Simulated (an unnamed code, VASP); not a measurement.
# SnO2 (Cassiterite) in two plane-wave programs

One calculation is typed for both programs; each brings its own data sets. How far apart do they land? The cell is taken from a series of runs on this material, whose earlier steps may have relaxed, scaled, displaced or heated it; both programs get it as it stands.

Main program and level: unnamed code; plane waves, with VASP 6.6.1 beside it; PBE.

### 1. The structure

It takes space group P4_2/mnm (No. 136, tetragonal). The conventional cell has a = 4.809 Å, b = 4.809 Å, c = 3.234 Å, α = 90.00°, β = 90.00°, γ = 90.00°. Sn has 6 O at 2.08 to 2.09 Å nearest. O has 3 Sn at 2.08 to 2.09 Å nearest. Farther neighbours and most contacts between anions are not listed.

Structure file:

```xyz
6
Lattice="4.8091 0.0000 0.0000 0.0000 4.8091 0.0000 0.0000 0.0000 3.2343" Properties=species:S:1:pos:R:3 pbc="T T T"
Sn    0.0000    0.0000    0.0000
Sn    2.4045    2.4045    1.6171
O     1.4735    1.4735    0.0000
O     0.9310    3.8781    1.6171
O     3.3355    3.3355    0.0000
O     3.8781    0.9310    1.6171
```

### 2. VASP: single point, PBE, pair 1

With cell and atoms fixed, the geometry can't cause a difference; cores, projectors, grids and the points listed under the comparison can.

Lines of VASP's logs that name or quote its potential files are left out.

The input, INCAR:

```
SYSTEM = SnO2
PREC = Accurate
ENCUT = 600
EDIFF = 1E-06
NELM = 120
ISMEAR = -1
SIGMA = 0.02
LREAL = .FALSE.
ALGO = Normal
GGA = PE
NBANDS = 32
LORBIT = 11
LWAVE = .FALSE.
LCHARG = .FALSE.
ISIF = 2
LASPH = .TRUE.
GGA_COMPAT = .FALSE.
EFERMI = MIDGAP
KPAR = 2
```

The input, POSCAR:

```
SnO2
1.0
    4.8090700000      0.0000000000      0.0000000000
    0.0000000000      4.8090700000      0.0000000000
    0.0000000000      0.0000000000      3.2342975000
Sn O
2 4
Direct
    0.0000000000      0.0000000000      0.0000000000
    0.5000000000      0.5000000000      0.5000000000
    0.3064058977      0.3064058977      0.0000000000
    0.1935941023      0.8064058977      0.5000000000
    0.6935941023      0.6935941023      0.0000000000
    0.8064058977      0.1935941023      0.5000000000
```

The input, KPOINTS:

```
Automatic mesh
0
Gamma
6 6 8
0 0 0
```

PAW data sets: Sn_d and O (PBE family, release 64).

Run with:

```sh
$ mpirun -np 2 vasp_std
```

Numbers of over 12 decimals in the logs are rounded to 6 here.

The program printed:

```text
[banner, memory and clock lines left out]
running    2 mpi-ranks, on    1 nodes
 distrk:  each k-point on    1 cores,    2 groups
 distr:  one band on    1 cores,    1 groups

 POSCAR found type information on POSCAR SnO
 POSCAR found :  2 types and       6 ions
 LDA part: xc-table for (Slater+PW92), standard interpolation
 POSCAR, INCAR and KPOINTS ok, starting setup
 FFT: planning ... GRIDC
 FFT: planning ... GRID_SOFT
 FFT: planning ... GRID
 WAVECAR not read
 entering main loop
       N       E                     dE             d eps       ncg     rms          rms(c)
DAV:   1     0.683232286292E+03    0.68323E+03   -0.28631E+04  3520   0.274E+03
DAV:   2     0.630546924887E+02   -0.62018E+03   -0.59425E+03  3576   0.725E+02
DAV:   3    -0.378587699500E+02   -0.10091E+03   -0.98988E+02  3624   0.231E+02
DAV:   4    -0.432984453447E+02   -0.54397E+01   -0.54115E+01  3896   0.587E+01
DAV:   5    -0.434601457116E+02   -0.16170E+00   -0.16165E+00  3984   0.105E+01    0.157E+01
DAV:   6    -0.372390547681E+02    0.62211E+01   -0.22987E+01  5232   0.701E+01    0.584E+00
DAV:   7    -0.373452312825E+02   -0.10618E+00   -0.20478E+00  3648   0.834E+00    0.322E+00
DAV:   8    -0.373252699908E+02    0.19961E-01   -0.26256E-01  4832   0.483E+00    0.742E-01
DAV:   9    -0.373133068343E+02    0.11963E-01   -0.63698E-02  5072   0.352E+00    0.133E-01
DAV:  10    -0.373140750822E+02   -0.76825E-03   -0.48601E-03  4416   0.633E-01    0.437E-02
DAV:  11    -0.373141636977E+02   -0.88616E-04   -0.24321E-04  4912   0.157E-01    0.196E-02
DAV:  12    -0.373141676670E+02   -0.39693E-05   -0.23554E-05  3944   0.328E-02    0.149E-02
DAV:  13    -0.373141634915E+02    0.41755E-05   -0.14912E-05  4040   0.536E-02    0.216E-03
DAV:  14    -0.373141637315E+02   -0.24002E-06   -0.10329E-06  2488   0.879E-03
   1 F= -.37314164E+02 E0= -.37314164E+02  d E =-.381942E-10
```

OUTCAR, selected parts (step 2):

```text
ion  position               nearest neighbor table
   1  0.000  0.000  0.000-   3 2.08   5 2.08   4 2.09   6 2.09   4 2.09   6 2.09
   2  0.500  0.500  0.500-   4 2.08   6 2.08   5 2.09   3 2.09   3 2.09   5 2.09
   3  0.306  0.306  0.000-   1 2.08   2 2.09   2 2.09
   4  0.194  0.806  0.500-   2 2.08   1 2.09   1 2.09
   5  0.694  0.694  0.000-   1 2.08   2 2.09   2 2.09
   6  0.806  0.194  0.500-   2 2.08   1 2.09   1 2.09

  LATTYP: Found a simple tetragonal cell.
 ALAT       =     4.8090700000
 C/A-ratio  =     0.6725411566

 Subroutine GETGRP returns: Found 16 space group operations
 (whereof  8 operations were pure point group operations)

The static configuration has the point symmetry D_2h.
 The point group associated with its full space group is D_4h.

 Found     50 irreducible k-points:

   k-points           NKPTS =     50   k-points in BZ     NKDIM =     50   number of bands    NBANDS=     32

   dimension x,y,z NGX =    40 NGY =   40 NGZ =   28
   dimension x,y,z NGXF=    80 NGYF=   80 NGZF=   56

   ENCUT  =  600.0 eV  44.10 Ry    6.64 a.u.   9.60  9.60  6.46*2*pi/ulx,y,z

   NELECT =      52.0000    total number of electrons

 k-points in reciprocal lattice and weights: Automatic mesh
   0.00000000  0.00000000  0.00000000       0.003
   0.16666667  0.00000000  0.00000000       0.014
   0.33333333  0.00000000  0.00000000       0.014
   0.50000000  0.00000000  0.00000000       0.007
   0.16666667  0.16666667  0.00000000       0.014
   0.33333333  0.16666667  0.00000000       0.028
   0.50000000  0.16666667  0.00000000       0.014
   0.33333333  0.33333333  0.00000000       0.014
   0.50000000  0.33333333  0.00000000       0.014
[...]
0.50000000  0.33333333  0.50000000       0.014
   0.50000000  0.50000000  0.50000000       0.003

 average (electrostatic) potential at core
       1 -99.9706       2 -99.9706       3 -68.3273       4 -68.3273       5 -68.3273
       6 -68.3273

 E-fermi :   6.0060

 k-point     1 :       0.0000    0.0000    0.0000
  band No.  band energies     occupation
    ...
     22       4.3714      2.00000
     23       4.3714      2.00000
     24       4.8844      2.00000
     25       4.8844      2.00000
     26       5.6301      2.00000
     27       6.3818      0.00000
     28      11.3846      0.00000
     29      11.7204      0.00000
     30      11.7204      0.00000
     31      15.7904      0.00000
    ...

 k-point     2 :       0.1667    0.0000    0.0000
  band No.  band energies     occupation
    ...
     22       4.3125      2.00000
     23       4.3794      2.00000
     24       4.3985      2.00000
     25       4.9009      2.00000
     26       5.4980      2.00000
     27       7.1179      0.00000
     28      11.1365      0.00000
     29      11.8452      0.00000
     30      11.9627      0.00000
     31      16.0405      0.00000
    ...

 k-point     3 :       0.3333    0.0000    0.0000
  band No.  band energies     occupation
    ...
     22       4.0019      2.00000
     23       4.3996      2.00000
     24       4.4251      2.00000
     25       4.9447      2.00000
     26       5.2114      2.00000
     27       8.3694      0.00000
     28      10.5544      0.00000
     29      12.1883      0.00000
     30      12.3361      0.00000
     31      16.1618      0.00000
    ...

  Total        0.8784944      0.8784944      0.9714064      0.0000000      0.0000000      0.0000000
  in kB       18.8168723     18.8168723     20.8069962      0.0000000      0.0000000      0.0000000
  external PRESSURE =      19.4802469 kB  Pullay stress =       0.0000000 kB

  energy-cutoff  :      600.00
  volume of cell :       74.80
      direct lattice vectors                 reciprocal lattice vectors
     4.809070000  0.000000000  0.000000000     0.207940413  0.000000000  0.000000000
     0.000000000  4.809070000  0.000000000     0.000000000  0.207940413  0.000000000
     0.000000000  0.000000000  3.234297500     0.000000000  0.000000000  0.309186152

 POSITION                                       TOTAL-FORCE (eV/Angst)
 -----------------------------------------------------------------------------------
      0.00000      0.00000      0.00000        -0.000000      0.000000      0.000000
      2.40454      2.40454      1.61715        -0.000000      0.000000      0.000000
      1.47353      1.47353      0.00000        -0.011571     -0.011571     -0.000000
      0.93101      3.87806      1.61715         0.011571     -0.011571     -0.000000
      3.33554      3.33554      0.00000         0.011571      0.011571      0.000000
      3.87806      0.93101      1.61715        -0.011571      0.011571      0.000000
 -----------------------------------------------------------------------------------
    total drift:                                0.000000      0.000000     -0.000000

  FREE ENERGIE OF THE ION-ELECTRON SYSTEM (eV)
  ---------------------------------------------------
  free  energy   TOTEN  =       -37.3141637315 eV

  energy  without entropy=      -37.3141637315  energy(sigma->0) =      -37.31416373

 total charge
# of ion       s       p       d       tot
------------------------------------------
    1        0.880   1.038  10.338  12.255
    2        0.880   1.038  10.338  12.255
    3        1.557   3.489   0.000   5.046
    4        1.557   3.489   0.000   5.046
    5        1.557   3.489   0.000   5.046
    6        1.557   3.489   0.000   5.046
--------------------------------------------------
tot          7.988  16.032  20.676  44.696

[... 3 further parts left out ...]
```

The run ends at a pressure of 1.95 GPa, with forces up to 0.016 eV/Å.

### 3. The unnamed code: single point, PBE, pair 1

The unnamed code runs on its default PAW (the set named soft_2) files.

The same cell, functional, mesh and smearing now go to the unnamed code, which takes its cutoff from its data sets.

The input, input.yaml:

```yaml
crystal:
  lattice:
    - [4.80907, 0.0, 0.0]
    - [0.0, 4.80907, 0.0]
    - [0.0, 0.0, 3.2342975]
  atoms:
    - { symbol: Sn, position: [0.0, 0.0, 0.0] }
    - { symbol: Sn, position: [0.5, 0.5, 0.5] }
    - { symbol: O, position: [0.3064058977, 0.3064058977, 0.0] }
    - { symbol: O, position: [0.1935941023, 0.8064058977, 0.5] }
    - { symbol: O, position: [0.6935941023, 0.6935941023, 0.0] }
    - { symbol: O, position: [0.8064058977, 0.1935941023, 0.5] }
kpoints:
  mp_grid: { grid: [6, 6, 8] }
  band_path:
    path:
      - [0.0, 0.0, 0.0]
      - [0.0, 0.5, 0.0]
      - [0.5, 0.5, 0.0]
      - [0.0, 0.0, 0.5]
      - [0.0, 0.5, 0.5]
      - [0.5, 0.5, 0.5]
    npoints: 1
hamiltonian:
  xc: pbe
scf:
  occupations: { method: fermi_dirac, width: 0.02 }
  n_extra_bands: 6
output:
  eigenvalues: true
  forces: true
  stress: true
```

Run with:

```sh
$ dft run input.yaml --threads 3 --pin off --max-ram 92160MiB --backend cuda --devices 1 --max-vram 13GiB --events-out ev --progress --plain --runs-dir out
```

The program printed:

```text
scf.n_extra_bands = 6 over 26 filled bands (N_el = 52.0): the run solves 32 bands
GPUs: using 1 of 1 available (devices: 1).
Engine: dft, x86_64-unknown-linux-gnu
Pseudopotentials: kind: paw
Pseudopotential: Sn, paw, valence charge 14, recommended cutoff 420 eV (normal), Sn.paw
Pseudopotential: O, paw, valence charge 6, recommended cutoff 420 eV (normal), O.paw
Functional definition: PBE
  parameter kappa = 0.804
  parameter beta = 0.066725
  exchange = pbe_x(kappa = kappa, mu = beta*pi^2/3)
  correlation = pbe_c(beta = beta)
device memory: the entry about to start is reckoned to put 2.3 GiB on a device that reports 60.5 GiB free (of which the cap on the GPU budget leaves the run 13.0 GiB)
GPU FFT provider: cuFFT
GPU libraries: cuBLAS 13.8.2, cuFFT 12.4.0, cuSOLVER 12.3.4
Crystal: 6 atoms, lattice volume = 74.800 Å³
Basis set: ecut = 420 eV, 1463 PW (Γ), exchange–correlation on 72×72×48 points (8 copies of the dense FFT grid, shifted against one another)
Bands: 32, of which v1, the nominal top of the filled ones, is band 26 counted from 1 (25 counted from 0)
Symmetry: 16 space group operations
Space group: P42/mnm (ITA 136), of the structure as read, at distance tolerance 4.2e-5 Å
k-points: 50 of 288
Non-local potential: Sn, projectors of the file, l = 0: 2, l = 1: 2, l = 2: 2, l = 3: 2
Non-local potential: O, projectors of the file, l = 0: 2, l = 1: 2, l = 2: 1
PAW form: soft (Blöchl's): semilocal exchange-correlation on the pseudo side does not see the compensation charge
PAW one-centre angular grid: Sn, 590 points (default); XC on 64 Gauss nodes
PAW one-centre angular grid: O, 110 points (default); XC on 64 Gauss nodes
Initial density: superposition of atomic densities (neutral atoms: chi_scale 0, normalization atom), corrected by the library's trained network
Initial wavefunctions: pseudopotential atomic-orbital guess
GPU buffer pool allocated for 31104 grid points (all kernels)
GPU transforms: local potential and band sums: pruned to the plane-wave sphere, on 36×36×24
Functional: x = pbe(κ = 0.804, μ = 0.219515), c = pbe(β = 0.066725)
SCF iter   1: F=—  HF=-14317.964592 eV  |F-HF|=—  |Δ(HF+E_count)|=         —  Δρ=1.22e-3  dr2=4.84e-4  ethr=1.77e-3  ⟨swp⟩=6.7  Hψ=7205  notcnv=0
preconditioner: auto → Resta (q_TF=auto, 2.568 Å⁻¹)  ε∞=3.6  [insulator: Δε(μ)=0.763 eV  Ē_g=19.334 eV  σ=0.020 eV  W_gap=1.00  n_scr=18 (ndim 8)  ℏωp=31.0 eV  f_vac=0.034  D(μ)=0.00/eV (n_scr^D=0)  ε∞_Penn≈3.6]
SCF iter   2: F=—  HF=-14317.965679 eV  |F-HF|=—  |Δ(HF+E_count)|=   1.09e-3  Δρ=6.13e-4  dr2=1.07e-4  ethr=9.31e-7  ⟨swp⟩=2.6  Hψ=3516  notcnv=0  defer=52
SCF iter   3: F=—  HF=-14317.966053 eV  |F-HF|=—  |Δ(HF+E_count)|=   3.73e-4  Δρ=2.55e-4  dr2=2.91e-5  ethr=2.06e-7  ⟨swp⟩=2.9  Hψ=2953  notcnv=0  defer=52
SCF iter   4: F=—  HF=-14317.966154 eV  |F-HF|=—  |Δ(HF+E_count)|=   1.02e-4  Δρ=3.77e-5  dr2=8.32e-7  ethr=5.60e-8  ⟨swp⟩=2.0  Hψ=2215  notcnv=0  defer=52
iter 5 did not close the SCF: its close was put off for the readings that it lacked (scf_convergence_deferred on its scf_iter line)
SCF iter   5: F=-14317.966156 eV  HF=-14317.966156 eV  |F-HF|=4.75e-8  |Δ(HF+E_count)|=   1.54e-6  Δρ=1.12e-5  dr2=6.82e-8  ethr=1.60e-9  ⟨swp⟩=2.0  Hψ=2817  notcnv=0  defer=52
SCF iter   6: F=-14317.966156 eV  HF=-14317.966156 eV  |F-HF|=7.88e-9  |Δ(HF+E_count)|=   6.65e-8  Δρ=4.03e-6  dr2=8.22e-9  ethr=1.31e-10  ⟨swp⟩=7.0  Hψ=6674  notcnv=0
SCF 1 converged in 6 iterations: F = -14317.966156 eV  dr2 = 8.22e-9
  greatest PAW one-centre occupation: 0.996 electrons in one spin orbital (limit 2), on the Sn atom at site 1 (counted from 0), in its partial waves of l = 2
device memory: the entry about to start is reckoned to put 1.2 GiB on a device that reports 57.2 GiB free (of which the cap on the GPU budget leaves the run 13.0 GiB)
NSCF: frozen V_eff on 6 k-points
SCF converged after 6 iterations
Free energy (F): -14317.966156 eV
Harris-Foulkes:  -14317.966156 eV  (|F-HF|=7.88e-9)
Internal energy: -14317.966156 eV  (E = F + TS)
E sigma→0 (E₀):  -14317.966156 eV
Fermi energy:    9.252150 eV
--- Per-component energies (eV) ---
  E_band       = -148.141948
  E_kinetic    = 1079.073113
  E_local      = -2944.046592  (includes V_loc(G=0)·N_el)
  E_nonlocal   = 133.991799
  E_hartree    = 1517.259586
  E_xc         = -1053.490455
  E_vxc        = -562.010167  (∫ρ·V_xc dr)
  E_paw        = -8928.678557  (= ΣΔE_a)
  E_vpaw       = -889.680189  (= ΣTr[D̂ρ^β])
  E_aug_tail   = 0.009889  (compensation charges beyond the density's cutoff)
  E_ewald      = -4122.084939
  E_smearing   = -0.000000  (= −TS)
  E_closure    = 0.000000  (closes the sum)
  Σ components = -14317.966156   (vs F -14317.966156, Δ=0.00e0)
--- Forces (eV/Å), atoms counted from 1 ---
  atom   1  Sn     0.00000000    -0.00000000     0.00000000
  atom   2  Sn     0.00000000     0.00000000     0.00000000
  atom   3  O     -0.00080136    -0.00080136     0.00000000
  atom   4  O      0.00080136    -0.00080136     0.00000000
  atom   5  O      0.00080136     0.00080136     0.00000000
  atom   6  O     -0.00080136     0.00080136     0.00000000
  max |Σ_I F_I| component: 1.73e-18 eV/Å
--- Stress (GPa, compression-positive) ---
        1.528269       0.000000       0.000000
        0.000000       1.528269       0.000000
        0.000000       0.000000       1.454543
  P = ⅓ Tr σ = 1.5037 GPa (15.037 kbar)
--- Band table (eV; the first three rows and the last of 50) ---
  k-point 0: bands = [... 22 lower, 7.6185, 8.1308, 8.1308, 8.8710, 9.6331, 14.6409, 14.9790, 14.9790, ... 2 higher]
  k-point 1: bands = [... 22 lower, 7.0806, 8.1544, 8.1544, 8.7504, 10.6367, 14.9229, 15.6052, 15.6052, ... 2 higher]
  k-point 2: bands = [... 22 lower, 6.3394, 8.0572, 8.0572, 8.4087, 12.2252, 15.3211, 16.9894, 16.9894, ... 2 higher]
  k-point 49: bands = [... 22 lower, 7.9518, 7.9518, 8.0862, 8.0862, 13.3116, 13.3116, 17.5521, 17.5521, ... 2 higher]
```

Run time: 8.9 s. Hardware: 1 × NVIDIA H100 80GB HBM3 (shared by up to 6 runs) with 3 threads of AMD EPYC 7R13 (Zen 3), shared host; peak memory 0.93 GiB.

### 4. Differences

Known differences besides the potentials themselves: the cutoff is 420 eV in the unnamed code and 600 eV in VASP. Total energies have different zeros and are not compared.

Both answers:

```csv
quantity,unnamed code,VASP,difference
pressure (GPa),1.50,1.95,-0.44
gap on the k mesh (eV),0.762,0.752,+0.010
```

The largest component of a force difference here is 11 meV/Å. A gap on the mesh is an upper bound, since the band edges may lie between its points.

### 5. VASP: single point, PBE, pair 2

A single point takes one fixed geometry, so differences don't come from the geometry; what else differs is listed under the comparison. The cell compared in this pair holds 74.42 Å³, against 74.80 Å³ for the pair before.

INCAR is that of step 2.

The input, POSCAR:

```
SnO2
1.0
    4.8327600000      0.0000000000      0.0000000000
    0.0000000000      4.8327600000      0.0000000000
    0.0000000000      0.0000000000      3.1865000000
Sn O
2 4
Direct
    0.0000000000      0.0000000000      0.0000000000
    0.5000000000      0.5000000000      0.5000000000
    0.3059321215      0.3059321215      0.0000000000
    0.1940678785      0.8059321215      0.5000000000
    0.6940678785      0.6940678785      0.0000000000
    0.8059321215      0.1940678785      0.5000000000
```

KPOINTS is that of step 2.

Run with:

```sh
$ mpirun -np 2 vasp_std
```

The program printed:

```text
[... set-up lines as in an earlier step ...]
 entering main loop
       N       E                     dE             d eps       ncg     rms          rms(c)
DAV:   1     0.669080695374E+03    0.66908E+03   -0.28447E+04  3512   0.274E+03
DAV:   2     0.581897821880E+02   -0.61089E+03   -0.58447E+03  3592   0.712E+02
DAV:   3    -0.383012539686E+02   -0.96491E+02   -0.95118E+02  3632   0.228E+02
DAV:   4    -0.432873749718E+02   -0.49861E+01   -0.49650E+01  3928   0.566E+01
[...]
DAV:  12    -0.372923222337E+02   -0.38194E-05   -0.21727E-05  4000   0.330E-02    0.139E-02
DAV:  13    -0.372923185546E+02    0.36791E-05   -0.13197E-05  4088   0.506E-02    0.179E-03
DAV:  14    -0.372923185950E+02   -0.40374E-07   -0.10188E-06  2424   0.806E-03
   1 F= -.37292319E+02 E0= -.37292319E+02  d E =-.238216E-11
```

From OUTCAR (step 5):

```text
  Total        0.9644771      0.9644771      3.1066028      0.0000000      0.0000000      0.0000000
  in kB       20.7633834     20.7633834     66.8793326      0.0000000      0.0000000      0.0000000
  external PRESSURE =      36.1353665 kB  Pullay stress =       0.0000000 kB

 POSITION                                       TOTAL-FORCE (eV/Angst)
 -----------------------------------------------------------------------------------
      0.00000      0.00000      0.00000         0.000000     -0.000000     -0.000000
      2.41638      2.41638      1.59325         0.000000     -0.000000     -0.000000
      1.47850      1.47850      0.00000        -0.014881     -0.014881      0.000000
      0.93788      3.89488      1.59325         0.014881     -0.014881      0.000000
      3.35426      3.35426      0.00000         0.014881      0.014881     -0.000000
      3.89488      0.93788      1.59325        -0.014881      0.014881     -0.000000
 -----------------------------------------------------------------------------------
    total drift:                                0.000000      0.000000     -0.000000

  FREE ENERGIE OF THE ION-ELECTRON SYSTEM (eV)
  ---------------------------------------------------
  free  energy   TOTEN  =       -37.2923185950 eV

  energy  without entropy=      -37.2923185950  energy(sigma->0) =      -37.29231859

[... 1 part as in an earlier step ...]

[... 2 further parts left out ...]
[key lines of the parts left out:]
E-fermi :   6.1153
```

The run ends at a pressure of 3.61 GPa, with forces up to 0.021 eV/Å.

(Part 1 of 2 ends here.)

[Lines on the potential files, build, host, timing and source positions are cut from VASP's logs without a mark.]

[Logs are printed without paths, hosts, clocks, repeated set-up lines and the standing remarks that a program may print on its own settings, such as how far it seeks lower states.]

[Hosts, paths, dates, database ids (printed as entryN), source tags and the programs' standing remarks are cut or masked in the printed files.]

[VASP runs that did not converge can be left out without a line of their own.]
